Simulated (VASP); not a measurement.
# Sr2ZnSb2 (P-6m2) in VASP: single point with PBEsol+D3(BJ)

Aim: the single point of Sr2ZnSb2 with PBEsol+D3(BJ).

Everything below comes from runs of VASP 6.6.1. Logs are shortened: lines on timing, memory, paths and dates and some standing lists are left out, and cuts for length are marked.

## Step 1: The cell of the first run

The structure is hexagonal, space group P-6m2 (No. 187). The conventional cell has a = 4.695 Å, b = 4.695 Å, c = 8.791 Å, α = 90.00°, β = 90.00°, γ = 120.00°. Within 4.3 Å of Sr (site symmetry 3m) lie 6 Sb at 3.29 to 3.71 Å and 3 Zn at 3.71 Å and 1 Sr at 3.73 Å. Within 3.8 Å of Zn (site symmetry -6m2) lie 3 Sb at 2.71 Å and 6 Sr at 3.71 Å. Sb (site symmetry -6m2) has 6 Sr at 3.29 Å and 2 Zn at 4.40 Å within 4.4 Å. Sb (site symmetry -6m2) has 3 Zn at 2.71 Å and 6 Sr at 3.71 Å within 3.8 Å.

## Step 2: Single point, PBEsol+D3(BJ)

INCAR

```
SYSTEM = Sr2ZnSb2
PREC = Accurate
ENCUT = 500
EDIFF = 1E-6
ISMEAR = -1
SIGMA = 0.1
LREAL = .FALSE.
LASPH = .TRUE.
NELM = 120
ALGO = Normal
ISIF = 2
LWAVE = .FALSE.
LCHARG = .TRUE.
GGA = PS
IVDW = 12
LELF = .TRUE.
LVHAR = .TRUE.
NBANDS = 29
GGA_COMPAT = .FALSE.
```

KPOINTS

```
Automatic mesh
0
Gamma
  5 5 2
  0 0 0.5
```

POSCAR

```
Sr2ZnSb2
1.0
    4.6953300000      0.0000000000      0.0000000000
   -2.3476700000      4.0662800000      0.0000000000
    0.0000000000      0.0000000000      8.7914200000
Sr Zn Sb
2 1 2
Direct
    0.3333333333      0.6666666667      0.7123000000
    0.3333333333      0.6666666667      0.2877000000
    0.6666666667      0.3333333333      0.0000000000
    0.6666666667      0.3333333333      0.5000000000
    0.0000000000      0.0000000000      0.0000000000
```

Potentials or basis: VASP PAW PBE potentials, release 64 (Sr_sv, Zn, Sb).

Started as:

```console
$ cat potpaw_PBE.64/Sr_sv/POTCAR potpaw_PBE.64/Zn/POTCAR potpaw_PBE.64/Sb/POTCAR > POTCAR
$ mpirun -np 1 vasp_std > vasp.out
```

OUTCAR:

```text
SYSTEM = Sr2ZnSb2
   PREC = Accurate
   ENCUT = 500
   EDIFF = 1E-6
   ISMEAR = -1
   LREAL = .FALSE.
   LASPH = .TRUE.
   NELM = 120
   ISIF = 2
   GGA = PS
   IVDW = 12
 IVDW          = 12

 ion  position               nearest neighbor table
   1  0.333  0.667  0.712-   4 3.29   4 3.29   4 3.29   3 3.71   5 3.71   5 3.71   3 3.71   3 3.71
                             5 3.71   2 3.73   2 5.06
   2  0.333  0.667  0.288-   4 3.29   4 3.29   4 3.29   3 3.71   5 3.71   5 3.71   3 3.71   3 3.71
                             5 3.71   1 3.73   1 5.06
   3  0.667  0.333  0.000-   5 2.71   5 2.71   5 2.71   2 3.71   1 3.71   1 3.71   2 3.71   2 3.71
                             1 3.71
   4  0.667  0.333  0.500-   1 3.29   2 3.29   1 3.29   2 3.29   1 3.29   2 3.29
   5  0.000  0.000  0.000-   3 2.71   3 2.71   3 2.71   1 3.71   2 3.71   1 3.71   2 3.71   1 3.71
                             2 3.71

  LATTYP: Found a hexagonal cell.
 ALAT       =     4.6953300000
 C/A-ratio  =     1.8723753176

  Lattice vectors:

 A1 = (   4.6953300000,   0.0000000000,   0.0000000000)
 A2 = (  -2.3476700000,   4.0662800000,   0.0000000000)
 A3 = (   0.0000000000,   0.0000000000,   8.7914200000)

Analysis of symmetry for initial positions (statically):
=====================================================================
 Subroutine PRICEL returns:
 Original cell was already a primitive cell.

 Routine SETGRP: Setting up the symmetry group for a
 hexagonal supercell.

 Subroutine GETGRP returns: Found 12 space group operations
 (whereof 12 operations were pure point group operations)
 out of a pool of 24 trial point group operations.

The static configuration has the point symmetry D_3h.

Analysis of symmetry for dynamics (positions and initial velocities):
=====================================================================
 Subroutine PRICEL returns:
 Original cell was already a primitive cell.

 Routine SETGRP: Setting up the symmetry group for a
 hexagonal supercell.

 Subroutine GETGRP returns: Found 12 space group operations
 (whereof 12 operations were pure point group operations)
 out of a pool of 24 trial point group operations.

The dynamic configuration has the point symmetry D_3h.

 Subroutine INISYM returns: Found 12 space group operations
 (whereof 12 operations are pure point group operations),
 and found     1 'primitive' translations

----------------------------------------------------------------------------------------

                                     Primitive cell

[... 77 lines left out ...]
   LREAL  =      F    real-space projection
   EDIFFG = 0.1E-04   stopping-criterion for IOM
   NSW    =      0    number of steps for IOM
   IBRION =     -1    ionic relax: 0-MD 1-quasi-New 2-CG
   NFREE  =      0    steps in history (QN), initial steepest desc. (CG)
   ISIF   =      2    stress and relaxation
   ISYM   =      2    0-nonsym 1-usesym 2-fastsym
   POTIM  = 0.5000    time-step for ionic-motion
   TEBEG  =    0.0;   TEEND  =   0.0 temperature during run
   PSTRESS=    0.0 pullay stress
   NELECT =      42.0000    total number of electrons
   NUPDOWN=      -1.0000    fix difference up-down
   EMIN   =  10.00;   EMAX   =-10.00  energy-range for DOS
   EFERMI =   0.00;   METHOD = LEGACY
   ISMEAR =    -1;   SIGMA  =   0.10  broadening in eV -4-tet -1-fermi 0-gaus
   EFERMI_NEDOS =   21; number of points for ismear=-14 and -15
   IALGO  =     38    algorithm
   IMIX   =      4    mixing-type and parameters
     AMIX     =   0.40;   BMIX     =  1.00
     AMIX_MAG =   1.60;   BMIX_MAG =  1.00
  volume/ion in A,a.u.               =      33.57       226.54
  Fermi-wavevector in a.u.,A,eV,Ry     =   1.031614  1.949467 14.479686  1.064227
  Thomas-Fermi vector in A             =   2.165771
   LORBIT       =      0    0 simple, 1 ext, 2 COOP (PROOUT), +10 PAW based schemes
   GGA     = PS    functional components
   LHFCALC =     F    Hartree Fock is set to
   AEXX    =    0.0000 exact exchange contribution
   IVDW    =    12    specifies the selected vdW correction
   LEPSILON=     F    determine dielectric tensor
   LRPA    =     F    only Hartree local field effects (RPA)
 non-spin polarized calculation
  energy-cutoff  :      500.00
  volume of cell :      167.85
 maximum number of plane-waves:      4271
 NGX is ok and might be reduce to    36
   NGX = 17   NGY = 17   NGZ = 33

 number of electron      41.9999977 magnetization

 Free energy of the ion-electron system (eV)
  ---------------------------------------------------
  ext. energy  EPLUGINS =         0.00000000
  ---------------------------------------------------
  free energy    TOTEN  =       -17.85417577 eV

  energy without entropy =      -17.78204392  energy(sigma->0) =      -17.81810985

 E-fermi :   3.2594     XC(G=0):  -8.8551

 val. band max:        3.1105215636   @ k =   0.2000  -0.0000   0.2500
 cond. band min:       3.2810887269   @ k =   0.0000   0.0000   0.2500
 fundamental gap:      0.1705671633
 Fermi energy:         3.2594236867

 k-point     1 :       0.0000    0.0000    0.2500
  band No.  band energies     occupation
      1     -32.1238      2.00000
      2     -32.1100      2.00000
      3     -14.3200      2.00000
      4     -14.1293      2.00000
      5     -14.1293      2.00000
      6     -14.1100      2.00000
[... 149 lines left out ...]
     28       7.4049      0.00000
     29       7.6526      0.00000

------------------------ aborting loop because EDIFF is reached ----------------------------------------

 Edisp (eV)   -1.69108

 E8    (eV) :    -1.2101

  FORCE on cell =-STRESS in cart. coord.  units (eV):
  Direction    XX          YY          ZZ          XY          YZ          ZX
  --------------------------------------------------------------------------------------
  -------------------------------------------------------------------------------------
  Total      -3.86753    -3.86754    -3.14307     0.00000    -0.00000     0.00000
  in kB     -36.91664   -36.91673   -30.00142     0.00005    -0.00000     0.00000
  external pressure =      -34.61 kB  Pullay stress =        0.00 kB

 VOLUME and BASIS-vectors are now :
 -----------------------------------------------------------------------------
  energy-cutoff  :      500.00
  volume of cell :      167.85
      direct lattice vectors                 reciprocal lattice vectors
     4.695330000  0.000000000  0.000000000     0.212977576  0.122962773  0.000000000
    -2.347670000  4.066280000  0.000000000     0.000000000  0.245925022  0.000000000
     0.000000000  0.000000000  8.791420000     0.000000000  0.000000000  0.113747267

 POSITION                                       TOTAL-FORCE (eV/Angst)
 -----------------------------------------------------------------------------------
     -0.00000      2.71085      6.26213        -0.000000     -0.000000      0.180369
     -0.00000      2.71085      2.52929        -0.000000     -0.000000     -0.180369
      2.34766      1.35543      0.00000         0.000000     -0.000000      0.000000
      2.34766      1.35543      4.39571        -0.000000      0.000000      0.000000
      0.00000      0.00000      0.00000         0.000000     -0.000000      0.000000
 -----------------------------------------------------------------------------------
    total drift:                                0.000085      0.000084      0.000000

  FREE ENERGIE OF THE ION-ELECTRON SYSTEM (eV)
  ---------------------------------------------------
  free  energy   TOTEN  =       -19.5452594714 eV

  energy  without entropy=      -19.4731276276  energy(sigma->0) =      -19.50919355
```

stdout:

```text
POSCAR found type information on POSCAR SrZnSb
 POSCAR found :  3 types and       5 ions
 scaLAPACK will be used
 -----------------------------------------------------------------------------
|                                                                             |
|                                                                             |
|     You enforced a specific xc type in the INCAR file but a different       |
|     I HOPE YOU KNOW WHAT YOU ARE DOING!                                     |
|                                                                             |
 -----------------------------------------------------------------------------

 LDA part: xc-table for (Slater+PW92), standard interpolation
 POSCAR, INCAR and KPOINTS ok, starting setup
 FFT: planning ... GRIDC
 FFT: planning ... GRID_SOFT
 FFT: planning ... GRID
 WAVECAR not read
 entering main loop
```

It took 48 s on 1 thread of Intel Xeon 8481C, shared host; peak memory 0.27 GiB.

What came out:

```
Free energy                : -19.5453 eV
Pressure                   : -3.5 GPa
Largest force              : 0.180 eV/Å
Band gap on the k mesh     : zero (filled and empty bands touch)
Dispersion energy per atom : -0.338 eV
```

Forces on the atoms (eV/Å):
```
Sr   0.000  0.000  0.180
Sr   0.000  0.000 -0.180
Zn   0.000  0.000  0.000
Sb   0.000  0.000  0.000
Sb   0.000  0.000  0.000
```

Caveat: the cell stands under tension; semilocal functionals underestimate gaps, and a narrow one can read as zero; the PAW data sets were made with another functional, which shifts forces and pressure a little; spin-orbit coupling is left out, which moves the levels of the heavy elements.

The gap in the log of VASP goes by the Fermi energy; the results here count the filled bands.